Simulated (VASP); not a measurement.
# YIn (Pm-3m) in VASP: a series of runs

YIn is run at these levels: LDA, PBEsol; tasks: relaxation of cell and atoms.

All numbers are computed with VASP 6.6.1; they aren't measurements. Logs are shortened: lines on timing, memory, paths and dates and some standing lists are left out, and cuts for length are marked.

## Step 1: The cell of the first run

The structure is cubic, space group Pm-3m (No. 221). The conventional cell has a = 3.810 Å, b = 3.810 Å, c = 3.810 Å, α = 90.00°, β = 90.00°, γ = 90.00°. Within 4.3 Å of Y (site symmetry m-3m) lie 8 In at 3.30 Å and 6 Y at 3.81 Å. In (site symmetry m-3m) has 8 Y at 3.30 Å and 6 In at 3.81 Å within 4.3 Å.

## Step 2: Relaxation of cell and atoms, LDA

File INCAR:

```
  ALGO = Normal
  EDIFF = 1E-6
  EDIFFG = -0.005
  ENCUT = 600
  GGA = CA
  IBRION = 2
  ISIF = 3
  ISMEAR = 1
  LASPH = True
  LCHARG = False
  LREAL = False
  LWAVE = False
  NELM = 60
  NSW = 50
  PREC = Accurate
  SIGMA = 0.1
```

File KPOINTS:

```
k-points
0
Gamma
  6 6 6
```

File POSCAR:

```
YIn
1.0
    3.8100000000      0.0000000000      0.0000000000
    0.0000000000      3.8100000000      0.0000000000
    0.0000000000      0.0000000000      3.8100000000
Y In
1 1
Direct
    0.5000000000      0.5000000000      0.5000000000
    0.0000000000      0.0000000000      0.0000000000
```

Potentials or basis: VASP PAW LDA potentials, release 64 (Y_sv, In_d).

Command:

```
cat potpaw_LDA.64/Y_sv/POTCAR potpaw_LDA.64/In_d/POTCAR > POTCAR
mpirun -np 1 vasp_std > vasp.out
```

OUTCAR:

```text
EDIFF = 1E-6
   EDIFFG = -0.005
   ENCUT = 600
   GGA = CA
   IBRION = 2
   ISIF = 3
   ISMEAR = 1
   LASPH = True
   LREAL = False
   NELM = 60
   NSW = 50
   PREC = Accurate

 ion  position               nearest neighbor table
   1  0.500  0.500  0.500-   2 3.30   2 3.30   2 3.30   2 3.30   2 3.30   2 3.30   2 3.30   2 3.30

   2  0.000  0.000  0.000-   1 3.30   1 3.30   1 3.30   1 3.30   1 3.30   1 3.30   1 3.30   1 3.30

  LATTYP: Found a simple cubic cell.
 ALAT       =     3.8100000000

  Lattice vectors:

 A1 = (   3.8100000000,   0.0000000000,   0.0000000000)
 A2 = (   0.0000000000,   3.8100000000,   0.0000000000)
 A3 = (   0.0000000000,   0.0000000000,   3.8100000000)

Analysis of symmetry for initial positions (statically):
=====================================================================
 Subroutine PRICEL returns:
 Original cell was already a primitive cell.

 Routine SETGRP: Setting up the symmetry group for a
 simple cubic supercell.

 Subroutine GETGRP returns: Found 48 space group operations
 (whereof 48 operations were pure point group operations)
 out of a pool of 48 trial point group operations.

The static configuration has the point symmetry O_h .

Analysis of symmetry for dynamics (positions and initial velocities):
=====================================================================
 Subroutine PRICEL returns:
 Original cell was already a primitive cell.

 Routine SETGRP: Setting up the symmetry group for a
 simple cubic supercell.

 Subroutine GETGRP returns: Found 48 space group operations
 (whereof 48 operations were pure point group operations)
 out of a pool of 48 trial point group operations.

The dynamic configuration has the point symmetry O_h .

 Subroutine INISYM returns: Found 48 space group operations
 (whereof 48 operations are pure point group operations),
 and found     1 'primitive' translations

----------------------------------------------------------------------------------------

                                     Primitive cell

  volume of cell :      55.3063

  direct lattice vectors                    reciprocal lattice vectors
     3.810000000  0.000000000  0.000000000     0.262467192  0.000000000  0.000000000
     0.000000000  3.810000000  0.000000000     0.000000000  0.262467192  0.000000000
     0.000000000  0.000000000  3.810000000     0.000000000  0.000000000  0.262467192

  length of vectors
     3.810000000  3.810000000  3.810000000     0.262467192  0.262467192  0.262467192

  position of ions in fractional coordinates (direct lattice)
     0.500000000  0.500000000  0.500000000
     0.000000000  0.000000000  0.000000000

  ion indices of the primitive-cell ions
   primitive index   ion index
                 1           1
                 2           2

----------------------------------------------------------------------------------------

 KPOINTS: k-points

Automatic generation of k-mesh.
 Grid dimensions read from file:
 generate k-points for:    6    6    6

 Generating k-lattice:

  Cartesian coordinates                     Fractional coordinates (reciprocal lattice)
     0.043744532  0.000000000  0.000000000     0.166666667  0.000000000  0.000000000
     0.000000000  0.043744532  0.000000000     0.000000000  0.166666667  0.000000000
     0.000000000  0.000000000  0.043744532     0.000000000  0.000000000  0.166666667

  Length of vectors
     0.043744532  0.043744532  0.043744532

  Shift w.r.t. Gamma in fractional coordinates (k-lattice)
     0.000000000  0.000000000  0.000000000

 Subroutine IBZKPT returns following result:
 ===========================================

 Found     20 irreducible k-points:

 Following reciprocal coordinates:
            Coordinates               Weight
  0.000000  0.000000  0.000000      1.000000
  0.166667  0.000000  0.000000      6.000000
  0.333333  0.000000  0.000000      6.000000
  0.500000  0.000000  0.000000      3.000000
  0.166667  0.166667  0.000000     12.000000
  0.333333  0.166667  0.000000     24.000000
[... 12 lines left out ...]
  0.500000  0.500000  0.333333      6.000000
  0.500000  0.500000  0.500000      1.000000
   k-points           NKPTS =     20   k-points in BZ     NKDIM =     20   number of bands    NBANDS=     16
   number of dos      NEDOS =    301   number of ions     NIONS =      2
   total plane-waves  NPLWV =  27000
   dimension x,y,z NGX =    30 NGY =   30 NGZ =   30
   dimension x,y,z NGXF=    60 NGYF=   60 NGZF=   60
   ions per type =               1   1
   NGX,Y,Z   is equivalent  to a cutoff of  13.09, 13.09, 13.09 a.u.
   NGXF,Y,Z  is equivalent  to a cutoff of  26.18, 26.18, 26.18 a.u.
 SYSTEM =  unknown system
   PREC   = accura    normal or accurate (medium, high low for compatibility)
   ISTART =      0    job   : 0-new  1-cont  2-samecut
   ICHARG =      2    charge: 1-file 2-atom 10-const
   ISPIN  =      1    spin polarized calculation?
   LNONCOLLINEAR =      F non collinear calculations
   LSORBIT =      F    spin-orbit coupling
   LASPH  =      T    aspherical Exc in radial PAW
   ENCUT  =  600.0 eV  44.10 Ry    6.64 a.u.   7.61  7.61  7.61*2*pi/ulx,y,z
   NELM   =     60;   NELMIN=  2; NELMDL= -5     # of ELM steps
   EDIFF  = 0.1E-05   stopping-criterion for ELM
   LREAL  =      F    real-space projection
   EDIFFG = -.5E-02   stopping-criterion for IOM
   NSW    =     50    number of steps for IOM
   IBRION =      2    ionic relax: 0-MD 1-quasi-New 2-CG
   NFREE  =      1    steps in history (QN), initial steepest desc. (CG)
   ISIF   =      3    stress and relaxation
   ISYM   =      2    0-nonsym 1-usesym 2-fastsym
   POTIM  = 0.5000    time-step for ionic-motion
   TEBEG  =    0.0;   TEEND  =   0.0 temperature during run
   PSTRESS=    0.0 pullay stress
   NELECT =      24.0000    total number of electrons
   NUPDOWN=      -1.0000    fix difference up-down
   EMIN   =  10.00;   EMAX   =-10.00  energy-range for DOS
   EFERMI =   0.00;   METHOD = LEGACY
   ISMEAR =     1;   SIGMA  =   0.10  broadening in eV -4-tet -1-fermi 0-gaus
   EFERMI_NEDOS =   21; number of points for ismear=-14 and -15
   IALGO  =     38    algorithm
   IMIX   =      4    mixing-type and parameters
     AMIX     =   0.40;   BMIX     =  1.00
     AMIX_MAG =   1.60;   BMIX_MAG =  1.00
  volume/ion in A,a.u.               =      27.65       186.61
  Fermi-wavevector in a.u.,A,eV,Ry     =   1.239425  2.342174 20.900922  1.536174
  Thomas-Fermi vector in A             =   2.373909
   LORBIT       =      0    0 simple, 1 ext, 2 COOP (PROOUT), +10 PAW based schemes
   GGA     = CA    functional components
   LHFCALC =     F    Hartree Fock is set to
   AEXX    =    0.0000 exact exchange contribution
   IVDW    =     0    specifies the selected vdW correction
   LEPSILON=     F    determine dielectric tensor
   LRPA    =     F    only Hartree local field effects (RPA)
 conjugate gradient relaxation of ions
 non-spin polarized calculation
 Methfessel and Paxton  Order N= 1 SIGMA  =   0.10
  energy-cutoff  :      600.00
  volume of cell :       55.31
 maximum number of plane-waves:      1865
   NGX = 15   NGY = 15   NGZ = 15

--------------------------------------- Ionic step        1  -------------------------------------------

 number of electron      23.9999999 magnetization

 Free energy of the ion-electron system (eV)
  ---------------------------------------------------
  ext. energy  EPLUGINS =         0.00000000
  ---------------------------------------------------
  free energy    TOTEN  =       -11.19267550 eV

  energy without entropy =      -11.18981524  energy(sigma->0) =      -11.19172208

------------------------ aborting loop because EDIFF is reached ----------------------------------------

  FORCE on cell =-STRESS in cart. coord.  units (eV):
  Direction    XX          YY          ZZ          XY          YZ          ZX
  --------------------------------------------------------------------------------------
  -------------------------------------------------------------------------------------
  Total       -2.1990617     -2.1990617     -2.1990617      0.0000000     -0.0000000     -0.0000000
  in kB      -63.7049335    -63.7049335    -63.7049335      0.0000000     -0.0000000     -0.0000000
  external PRESSURE =     -63.7049335 kB  Pullay stress =       0.0000000 kB
[... 89 lines left out ...]
  FREE ENERGIE OF THE ION-ELECTRON SYSTEM (eV)
  ---------------------------------------------------
  free  energy   TOTEN  =       -11.3338233055 eV

  energy  without entropy=      -11.3325938968  energy(sigma->0) =      -11.33341350

[... ionic steps 4 to 12 ...]

--------------------------------------- Ionic step       13  -------------------------------------------

 number of electron      23.9999991 magnetization

------------------------ aborting loop because EDIFF is reached ----------------------------------------

  FORCE on cell =-STRESS in cart. coord.  units (eV):
  Direction    XX          YY          ZZ          XY          YZ          ZX
  --------------------------------------------------------------------------------------
  -------------------------------------------------------------------------------------
  Total       -0.0260839     -0.0260839     -0.0260839     -0.0000000     -0.0000000      0.0000000
  in kB       -0.8499528     -0.8499528     -0.8499528     -0.0000000     -0.0000000      0.0000000
  external PRESSURE =      -0.8499528 kB  Pullay stress =       0.0000000 kB
[... 57 lines left out ...]
  energy  without entropy=      -11.3325953488  energy(sigma->0) =      -11.33341334

--------------------------------------- Ionic step       15  -------------------------------------------

 number of electron      23.9999991 magnetization

 Free energy of the ion-electron system (eV)
  ---------------------------------------------------
  ext. energy  EPLUGINS =         0.00000000
  ---------------------------------------------------
  free energy    TOTEN  =       -11.33382889 eV

  energy without entropy =      -11.33260084  energy(sigma->0) =      -11.33341954

 E-fermi :   6.4413     XC(G=0): -10.8563

 val. band max:        6.3403175681   @ k =   0.3333   0.0000   0.0000
 cond. band min:       6.4599200085   @ k =   0.5000   0.0000   0.0000
 fundamental gap:      0.1196024405
 Fermi energy:         6.4413316247

 k-point     1 :       0.0000    0.0000    0.0000
  band No.  band energies     occupation
      1     -36.0753      2.00000
      2     -16.1224      2.00000
      3     -16.1224      2.00000
      4     -16.1224      2.00000
      5      -8.0462      2.00000
      6      -8.0462      2.00000
[... 8 lines left out ...]
     15       9.6144      0.00000
     16      10.1354      0.00000
[... 388 lines left out ...]
  FREE ENERGIE OF THE ION-ELECTRON SYSTEM (eV)
  ---------------------------------------------------
  free  energy   TOTEN  =       -11.3338288900 eV

  energy  without entropy=      -11.3326008355  energy(sigma->0) =      -11.33341954

 reached required accuracy - stopping structural energy minimisation
```

Run time: 3.6 min. Hardware: 1 thread of Intel Xeon 8259CL, shared host; peak memory 0.18 GiB.

Results:

```yaml
Free_energy: -11.3338 eV
Relaxed_volume: 24.57 Å³/atom
Relaxed_cell: a = 3.663 Å, b = 3.663 Å, c = 3.663 Å, α = 90.00°, β = 90.00°, γ = 90.00°
Space_group_after_relaxing_to_0.1_Å: Pm-3m (No. 221)
Energy_gained_by_relaxing: 70.6 meV/atom
Ionic_steps: 15
Pressure_after_relaxing: 0.0 GPa
Band_gap_on_the_k_mesh: zero (bands 12 and 13 overlap by 2.55 eV)
```

Step by step:
| step | energy change (eV) | largest force (eV/Å) | pressure (GPa) | volume (Å³) |
| --- | --- | --- | --- | --- |
| 1 | 0.0000 | 0.0000 | -6.37 | 55.31 |
| 2 | -0.1182 | 0.0000 | 3.57 | 46.96 |
| 3 | -0.1411 | 0.0000 | 0.06 | 49.07 |
| 4 | -0.1411 | 0.0000 | -0.12 | 49.19 |
| 5 | -0.1411 | 0.0000 | -0.14 | 49.19 |
| 6 | -0.1411 | 0.0000 | -0.11 | 49.18 |
| 7 | -0.1411 | 0.0000 | -0.10 | 49.18 |
| 8 | -0.1411 | 0.0000 | -0.10 | 49.18 |
| 9 | -0.1411 | 0.0000 | -0.10 | 49.18 |
| 10 | -0.1411 | 0.0000 | -0.11 | 49.18 |
| 11 | -0.1411 | 0.0000 | -0.11 | 49.18 |
| 12 | -0.1411 | 0.0000 | -0.13 | 49.17 |
| 13 | -0.1411 | 0.0000 | -0.08 | 49.17 |
| 14 | -0.1411 | 0.0000 | -0.06 | 49.16 |
| 15 | -0.1412 | 0.0000 | -0.03 | 49.13 |

Final structure:
```cif
data_structure
_symmetry_space_group_name_H-M 'P 1'
_symmetry_Int_Tables_number 1
_cell_length_a 3.6626
_cell_length_b 3.6626
_cell_length_c 3.6626
_cell_angle_alpha 90.000
_cell_angle_beta 90.000
_cell_angle_gamma 90.000
_cell_volume 49.13
loop_
_atom_site_label
_atom_site_type_symbol
_atom_site_fract_x
_atom_site_fract_y
_atom_site_fract_z
_atom_site_occupancy
Y1 Y 0.50000 0.50000 0.50000 1
In1 In 0.00000 0.00000 0.00000 1
```

Levels at points of the mesh, in eV from the Fermi level:
```tsv
k point	band 9	band 10	band 11	band 12	band 13	band 14	band 15	band 16
(0.00, 0.00, 0.00)	-14.37	-8.41	-0.41	-0.41	3.17	3.17	3.17	3.69
(0.50, 0.00, 0.00)	-14.31	-5.84	-4.30	0.02	0.59	0.59	3.72	4.91
(0.50, 0.50, 0.00)	-14.22	-5.48	-1.46	-1.46	-0.38	2.27	2.27	5.03
(0.50, 0.50, 0.50)	-14.22	-2.74	-2.74	-2.74	-2.52	4.19	4.19	4.19
```

Caveat: spin-orbit coupling is left out, which moves the levels of the heavy elements. LDA usually gives volumes a few per cent too small.

## Step 3: Relaxation of cell and atoms, PBEsol

File INCAR:

```
PREC     = Accurate       # precision mode
ENCUT    = 600            # plane-wave cutoff, eV
EDIFF    = 1E-6           # SCF threshold, eV
ISMEAR   = 1              # smearing method
SIGMA    = 0.1            # smearing width, eV
LREAL    = F              # projectors in reciprocal space
LASPH    = T              # aspherical terms in the spheres
NELM     = 100            # most SCF steps
ALGO     = Normal         # electronic algorithm
ISIF     = 3              # what is computed and relaxed
LWAVE    = F              # write WAVECAR
LCHARG   = F              # write CHGCAR
GGA      = PS             # functional
IBRION   = 2              # ionic algorithm
NSW      = 50             # ionic steps
EDIFFG   = -0.005         # ionic threshold
```

File KPOINTS:

```
Automatic mesh
0
Gamma
  6 6 6
```

POSCAR is that of step 2.

Potentials or basis: VASP PAW PBE potentials, release 64 (Y_sv, In_d).

Command:

```
cat potpaw_PBE.64/Y_sv/POTCAR potpaw_PBE.64/In_d/POTCAR > POTCAR
mpirun -np 1 vasp_std > vasp.out
```

Run time: 2.2 min. Hardware: 1 thread of Intel Xeon 8259CL, shared host; peak memory 0.2 GiB.

The run converged. Its results:

- Free energy: -10.9046 eV
- Relaxed volume: 25.36 Å³/atom
- Relaxed cell: a = 3.701 Å, b = 3.701 Å, c = 3.701 Å, α = 90.00°, β = 90.00°, γ = 90.00°
- Space group after relaxing (to 0.1 Å): Pm-3m (No. 221)
- Energy gained by relaxing: 35.7 meV/atom
- Ionic steps: 3
- Pressure after relaxing: 0.0 GPa
- Band gap on the k mesh: zero (bands 12 and 13 overlap by 2.57 eV)

The path:
```csv
step,energy change (eV),largest force (eV/Å),pressure (GPa),volume (Å³)
1,0.0000,0.0000,-4.48,55.31
2,-0.0629,0.0000,1.99,49.35
3,-0.0713,0.0000,0.03,50.71
```

Final structure:
```yaml
crystal:
  lattice:
    - [3.70146, 0.00000, 0.00000]
    - [0.00000, 3.70146, 0.00000]
    - [0.00000, 0.00000, 3.70146]
  atoms:
    - { symbol: Y, position: [0.50000, 0.50000, 0.50000] }
    - { symbol: In, position: [0.00000, 0.00000, 0.00000] }
```

Levels at points of the mesh, in eV from the Fermi level:
```csv
k point,band 9,band 10,band 11,band 12,band 13,band 14,band 15,band 16
"(0.00, 0.00, 0.00)",-14.35,-8.30,-0.40,-0.40,3.06,3.06,3.06,3.60
"(0.50, 0.00, 0.00)",-14.30,-5.81,-4.27,0.04,0.60,0.60,3.64,4.77
"(0.50, 0.50, 0.00)",-14.21,-5.38,-1.52,-1.52,-0.43,2.21,2.21,4.89
"(0.50, 0.50, 0.50)",-14.21,-2.67,-2.67,-2.67,-2.53,3.92,3.92,3.92
```

Caveat: the PAW data sets were made with another functional, which shifts forces and pressure a little; spin-orbit coupling is left out, which moves the levels of the heavy elements.

The gap in the log of VASP goes by the Fermi energy; the results here count the filled bands.